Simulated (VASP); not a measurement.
# Hg4Pt (Im-3m) in VASP: a series of runs

The runs below take Hg4Pt through single point, with PBEsol.

All numbers are computed with VASP 6.6.1; they aren't measurements. Logs are shortened: lines on timing, memory, paths and dates and some standing lists are left out, and cuts for length are marked.

### 1 The cell of the first run

The structure is cubic, space group Im-3m (No. 229). Conventional cell: a = 6.095 Å, b = 6.095 Å, c = 6.095 Å, α = 90.00°, β = 90.00°, γ = 90.00°. Within 3.5 Å of Hg (site symmetry -3m) lie 2 Pt at 2.64 Å and 6 Hg at 3.05 Å. Within 3.5 Å of Pt (site symmetry m-3m) lie 8 Hg at 2.64 Å.

### 2 Single point, PBEsol

The input, INCAR:

```
PREC = Accurate
ENCUT = 520
EDIFF = 1E-7
ISMEAR = -1
SIGMA = 0.05
LREAL = False
LASPH = True
NELM = 80
ALGO = Normal
ISIF = 2
LWAVE = False
LCHARG = False
GGA = PS
NBANDS = 37
```

The input, KPOINTS:

```
Automatic mesh
0
Gamma
  5 5 5
```

The input, POSCAR:

```
Hg4Pt
1.0
   -3.0474966271      3.0474966271      3.0474966271
    3.0474966271     -3.0474966271      3.0474966271
    3.0474966271      3.0474966271     -3.0474966271
Hg Pt
4 1
Direct
    0.5000000000      0.5000000000      0.5000000000
    0.5000000000      0.0000000000      0.0000000000
    0.0000000000      0.0000000000      0.5000000000
    0.0000000000      0.5000000000      0.0000000000
    0.0000000000      0.0000000000      0.0000000000
```

Potentials or basis: VASP PAW PBE potentials, release 64 (Hg, Pt).

Started as:

```sh
$ cat potpaw_PBE.64/Hg/POTCAR potpaw_PBE.64/Pt/POTCAR > POTCAR
$ mpirun -np 1 vasp_std > vasp.out
```

OUTCAR:

```text
PREC = Accurate
   ENCUT = 520
   EDIFF = 1E-7
   ISMEAR = -1
   LREAL = False
   LASPH = True
   NELM = 80
   ISIF = 2
   GGA = PS

 ion  position               nearest neighbor table
   1  0.500  0.500  0.500-   5 2.64   5 2.64   4 3.05   2 3.05   2 3.05   4 3.05   3 3.05   3 3.05

   2  0.500  0.000  0.000-   5 2.64   5 2.64   4 3.05   1 3.05   1 3.05   3 3.05   3 3.05   4 3.05

   3  0.000  0.000  0.500-   5 2.64   5 2.64   4 3.05   1 3.05   2 3.05   4 3.05   2 3.05   1 3.05

   4  0.000  0.500  0.000-   5 2.64   5 2.64   3 3.05   1 3.05   2 3.05   3 3.05   1 3.05   2 3.05

   5  0.000  0.000  0.000-   1 2.64   2 2.64   3 2.64   4 2.64   3 2.64   4 2.64   2 2.64   1 2.64

  LATTYP: Found a body centered cubic cell.
 ALAT       =     6.0949932542

  Lattice vectors:

 A1 = (  -3.0474966271,   3.0474966271,   3.0474966271)
 A2 = (   3.0474966271,  -3.0474966271,   3.0474966271)
 A3 = (   3.0474966271,   3.0474966271,  -3.0474966271)

Analysis of symmetry for initial positions (statically):
=====================================================================
 Subroutine PRICEL returns:
 Original cell was already a primitive cell.

 Routine SETGRP: Setting up the symmetry group for a
 body centered cubic supercell.

 Subroutine GETGRP returns: Found 48 space group operations
 (whereof 48 operations were pure point group operations)
 out of a pool of 48 trial point group operations.

The static configuration has the point symmetry O_h .

Analysis of symmetry for dynamics (positions and initial velocities):
=====================================================================
 Subroutine PRICEL returns:
 Original cell was already a primitive cell.

 Routine SETGRP: Setting up the symmetry group for a
 body centered cubic supercell.

 Subroutine GETGRP returns: Found 48 space group operations
 (whereof 48 operations were pure point group operations)
 out of a pool of 48 trial point group operations.

The dynamic configuration has the point symmetry O_h .

 Subroutine INISYM returns: Found 48 space group operations
 (whereof 48 operations are pure point group operations),
 and found     1 'primitive' translations

----------------------------------------------------------------------------------------

                                     Primitive cell

  volume of cell :     113.2113

  direct lattice vectors                    reciprocal lattice vectors
    -3.047496627  3.047496627  3.047496627     0.000000000  0.164069091  0.164069091
     3.047496627 -3.047496627  3.047496627     0.164069091  0.000000000  0.164069091
     3.047496627  3.047496627 -3.047496627     0.164069091  0.164069091  0.000000000

  length of vectors
     5.278418994  5.278418994  5.278418994     0.232028733  0.232028733  0.232028733

  position of ions in fractional coordinates (direct lattice)
     0.500000000  0.500000000  0.500000000
     0.500000000  0.000000000  0.000000000
     0.000000000  0.000000000  0.500000000
     0.000000000  0.500000000  0.000000000
     0.000000000  0.000000000  0.000000000

  ion indices of the primitive-cell ions
   primitive index   ion index
                 1           1
                 2           2
                 3           3
                 4           4
                 5           5

----------------------------------------------------------------------------------------

 KPOINTS: Automatic mesh

Automatic generation of k-mesh.
 Grid dimensions read from file:
 generate k-points for:    5    5    5

 Generating k-lattice:

  Cartesian coordinates                     Fractional coordinates (reciprocal lattice)
     0.000000000  0.032813818  0.032813818     0.200000000  0.000000000  0.000000000
     0.032813818  0.000000000  0.032813818     0.000000000  0.200000000  0.000000000
     0.032813818  0.032813818  0.000000000     0.000000000  0.000000000  0.200000000

  Length of vectors
     0.046405747  0.046405747  0.046405747

  Shift w.r.t. Gamma in fractional coordinates (k-lattice)
     0.000000000  0.000000000  0.000000000

 Subroutine IBZKPT returns following result:
 ===========================================

 Found     10 irreducible k-points:

 Following reciprocal coordinates:
            Coordinates               Weight
  0.000000  0.000000  0.000000      1.000000
  0.200000  0.000000  0.000000     12.000000
  0.400000  0.000000  0.000000     12.000000
  0.200000  0.200000  0.000000     24.000000
  0.400000  0.200000 -0.000000     24.000000
  0.200000  0.200000  0.200000      8.000000
 -0.200000  0.200000  0.200000      6.000000
 -0.400000  0.400000  0.200000     24.000000
 -0.400000 -0.400000  0.200000      8.000000
 -0.400000  0.400000  0.400000      6.000000
   k-points           NKPTS =     10   k-points in BZ     NKDIM =     10   number of bands    NBANDS=     37
   number of dos      NEDOS =    301   number of ions     NIONS =      5
   total plane-waves  NPLWV =  64000
   dimension x,y,z NGX =    40 NGY =   40 NGZ =   40
   dimension x,y,z NGXF=    80 NGYF=   80 NGZF=   80
   ions per type =               4   1
   NGX,Y,Z   is equivalent  to a cutoff of  12.60, 12.60, 12.60 a.u.
   NGXF,Y,Z  is equivalent  to a cutoff of  25.20, 25.20, 25.20 a.u.
 SYSTEM =  unknown system
   PREC   = accura    normal or accurate (medium, high low for compatibility)
   ISTART =      0    job   : 0-new  1-cont  2-samecut
   ICHARG =      2    charge: 1-file 2-atom 10-const
   ISPIN  =      1    spin polarized calculation?
   LNONCOLLINEAR =      F non collinear calculations
   LSORBIT =      F    spin-orbit coupling
   LASPH  =      T    aspherical Exc in radial PAW
   ENCUT  =  520.0 eV  38.22 Ry    6.18 a.u.   9.81  9.81  9.81*2*pi/ulx,y,z
   NELM   =     80;   NELMIN=  2; NELMDL= -5     # of ELM steps
   EDIFF  = 0.1E-06   stopping-criterion for ELM
   LREAL  =      F    real-space projection
   EDIFFG = 0.1E-05   stopping-criterion for IOM
   NSW    =      0    number of steps for IOM
   IBRION =     -1    ionic relax: 0-MD 1-quasi-New 2-CG
   NFREE  =      0    steps in history (QN), initial steepest desc. (CG)
   ISIF   =      2    stress and relaxation
   ISYM   =      2    0-nonsym 1-usesym 2-fastsym
   POTIM  = 0.5000    time-step for ionic-motion
   TEBEG  =    0.0;   TEEND  =   0.0 temperature during run
   PSTRESS=    0.0 pullay stress
   NELECT =      58.0000    total number of electrons
   NUPDOWN=      -1.0000    fix difference up-down
   EMIN   =  10.00;   EMAX   =-10.00  energy-range for DOS
   EFERMI =   0.00;   METHOD = LEGACY
   ISMEAR =    -1;   SIGMA  =   0.05  broadening in eV -4-tet -1-fermi 0-gaus
   EFERMI_NEDOS =   21; number of points for ismear=-14 and -15
   IALGO  =     38    algorithm
   IMIX   =      4    mixing-type and parameters
     AMIX     =   0.40;   BMIX     =  1.00
     AMIX_MAG =   1.60;   BMIX_MAG =  1.00
  volume/ion in A,a.u.               =      22.64       152.80
  Fermi-wavevector in a.u.,A,eV,Ry     =   1.309949  2.475444 23.347127  1.715965
  Thomas-Fermi vector in A             =   2.440512
   LORBIT       =      0    0 simple, 1 ext, 2 COOP (PROOUT), +10 PAW based schemes
   GGA     = PS    functional components
   LHFCALC =     F    Hartree Fock is set to
   AEXX    =    0.0000 exact exchange contribution
   IVDW    =     0    specifies the selected vdW correction
   LEPSILON=     F    determine dielectric tensor
   LRPA    =     F    only Hartree local field effects (RPA)
 non-spin polarized calculation
  energy-cutoff  :      520.00
  volume of cell :      113.21
 maximum number of plane-waves:      3068
   NGX = 19   NGY = 19   NGZ = 19

 number of electron      57.9999995 magnetization

 Free energy of the ion-electron system (eV)
  ---------------------------------------------------
  ext. energy  EPLUGINS =         0.00000000
  ---------------------------------------------------
  free energy    TOTEN  =        -9.62237566 eV

  energy without entropy =       -9.60722046  energy(sigma->0) =       -9.61479806

 E-fermi :   3.7852     XC(G=0): -11.0307

 val. band max:        3.7561095804   @ k =   0.2000   0.0000   0.0000
 cond. band min:       3.8717089399   @ k =  -0.4000   0.4000   0.4000
 fundamental gap:      0.1155993595
 Fermi energy:         3.7852468644

 k-point     1 :       0.0000    0.0000    0.0000
  band No.  band energies     occupation
      1      -6.3739      2.00000
      2      -4.9622      2.00000
      3      -4.9622      2.00000
      4      -4.8875      2.00000
      5      -4.8875      2.00000
      6      -4.8875      2.00000
[... 29 lines left out ...]
     36       8.5244      0.00000
     37      10.6227      0.00000

 k-point     2 :       0.2000    0.0000    0.0000
  band No.  band energies     occupation
      1      -6.0545      2.00000
      2      -4.8483      2.00000
      3      -4.7874      2.00000
      4      -4.7742      2.00000
      5      -4.7308      2.00000
      6      -4.6305      2.00000
[... 29 lines left out ...]
     36       9.7073      0.00000
     37      10.9531      0.00000

 k-point     3 :       0.4000    0.0000    0.0000
  band No.  band energies     occupation
      1      -5.5230      2.00000
      2      -4.5404      2.00000
      3      -4.5287      2.00000
      4      -4.4158      2.00000
      5      -4.2557      2.00000
      6      -3.9841      2.00000
[... 29 lines left out ...]
     36      10.0351      0.00000
     37      10.1194      0.00000

 k-point     4 :       0.2000    0.2000    0.0000
  band No.  band energies     occupation
      1      -5.5727      2.00000
      2      -4.6722      2.00000
      3      -4.5321      2.00000
      4      -4.5086      2.00000
      5      -4.4403      2.00000
      6      -4.1971      2.00000
[... 29 lines left out ...]
     36       9.1613      0.00000
     37      11.5583      0.00000

 k-point     5 :       0.4000    0.2000   -0.0000
  band No.  band energies     occupation
      1      -5.2543      2.00000
      2      -4.4144      2.00000
      3      -4.3113      2.00000
      4      -4.2100      2.00000
      5      -4.1302      2.00000
      6      -3.8706      2.00000
[... 29 lines left out ...]
     36      10.5991      0.00000
     37      10.6202      0.00000

 k-point     6 :       0.2000    0.2000    0.2000
  band No.  band energies     occupation
      1      -5.1121      2.00000
      2      -4.3138      2.00000
      3      -4.3138      2.00000
      4      -4.0606      2.00000
      5      -4.0606      2.00000
      6      -3.8908      2.00000
[... 29 lines left out ...]
     36       9.5352      0.00000
     37      10.3742      0.00000

 k-point     7 :      -0.2000    0.2000    0.2000
  band No.  band energies     occupation
      1      -5.7509      2.00000
      2      -4.7648      2.00000
      3      -4.7475      2.00000
      4      -4.7475      2.00000
      5      -4.5613      2.00000
      6      -4.2989      2.00000
[... 29 lines left out ...]
     36       9.5495      0.00000
     37       9.8988      0.00000

 k-point     8 :      -0.4000    0.4000    0.2000
  band No.  band energies     occupation
      1      -5.2280      2.00000
      2      -4.5709      2.00000
      3      -4.5161      2.00000
      4      -4.4915      2.00000
      5      -4.1823      2.00000
      6      -4.0882      2.00000
[... 29 lines left out ...]
     36      11.6624      0.00000
     37      11.8248      0.00000

 k-point     9 :      -0.4000   -0.4000    0.2000
  band No.  band energies     occupation
      1      -4.9279      2.00000
      2      -4.4489      2.00000
      3      -4.4489      2.00000
      4      -4.3202      2.00000
      5      -4.3202      2.00000
      6      -4.2841      2.00000
[... 29 lines left out ...]
     36      12.0153      0.00000
     37      13.7825      0.00000

 k-point    10 :      -0.4000    0.4000    0.4000
  band No.  band energies     occupation
      1      -4.7214      2.00000
      2      -4.5418      2.00000
      3      -4.5418      2.00000
      4      -4.4842      2.00000
      5      -4.3191      2.00000
      6      -4.3191      2.00000
[... 29 lines left out ...]
     36      10.9596      0.00000
     37      13.8795      0.00000

------------------------ aborting loop because EDIFF is reached ----------------------------------------

  FORCE on cell =-STRESS in cart. coord.  units (eV):
  Direction    XX          YY          ZZ          XY          YZ          ZX
  --------------------------------------------------------------------------------------
  -------------------------------------------------------------------------------------
  Total        4.9636974      4.9636974      4.9636974     -0.0000000     -0.0000000      0.0000000
  in kB       70.2467415     70.2467415     70.2467415     -0.0000000     -0.0000000      0.0000000
  external PRESSURE =      70.2467415 kB  Pullay stress =       0.0000000 kB

 VOLUME and BASIS-vectors are now :
 -----------------------------------------------------------------------------
  energy-cutoff  :      520.00
  volume of cell :      113.21
      direct lattice vectors                 reciprocal lattice vectors
    -3.047496627  3.047496627  3.047496627     0.000000000  0.164069091  0.164069091
     3.047496627 -3.047496627  3.047496627     0.164069091  0.000000000  0.164069091
     3.047496627  3.047496627 -3.047496627     0.164069091  0.164069091  0.000000000

 POSITION                                       TOTAL-FORCE (eV/Angst)
 -----------------------------------------------------------------------------------
      1.52375      1.52375      1.52375        -0.000000      0.000000     -0.000000
     -1.52375      1.52375      1.52375        -0.000000     -0.000000      0.000000
      1.52375      1.52375     -1.52375        -0.000000      0.000000     -0.000000
      1.52375     -1.52375      1.52375         0.000000     -0.000000      0.000000
      0.00000      0.00000      0.00000         0.000000     -0.000000      0.000000
 -----------------------------------------------------------------------------------
    total drift:                                0.000000     -0.000000      0.000000

  FREE ENERGIE OF THE ION-ELECTRON SYSTEM (eV)
  ---------------------------------------------------
  free  energy   TOTEN  =        -9.6223756604 eV

  energy  without entropy=       -9.6072204585  energy(sigma->0) =       -9.61479806
```

Run time: 61 s. Hardware: 1 thread of AMD EPYC 7R13, shared host; peak memory 0.22 GiB.

Results:

```
Free energy            : -9.6224 eV
Pressure               : 7.0 GPa
Band gap on the k mesh : zero (band 29 reaches 3.76 eV, above the bottom of band 30 at 3.17 eV)
```

Levels at points of the mesh, in eV from the Fermi level:
| k point | band 26 | band 27 | band 28 | band 29 | band 30 | band 31 | band 32 | band 33 |
| --- | --- | --- | --- | --- | --- | --- | --- | --- |
| (0.00, 0.00, 0.00) | -2.40 | -0.24 | -0.24 | -0.24 | 0.86 | 0.86 | 0.86 | 1.97 |

Caveat: the PAW data sets were made with another functional, which shifts forces and pressure a little; spin-orbit coupling is left out, which moves the levels of the heavy elements.

(Continued in part 2 of 2.)
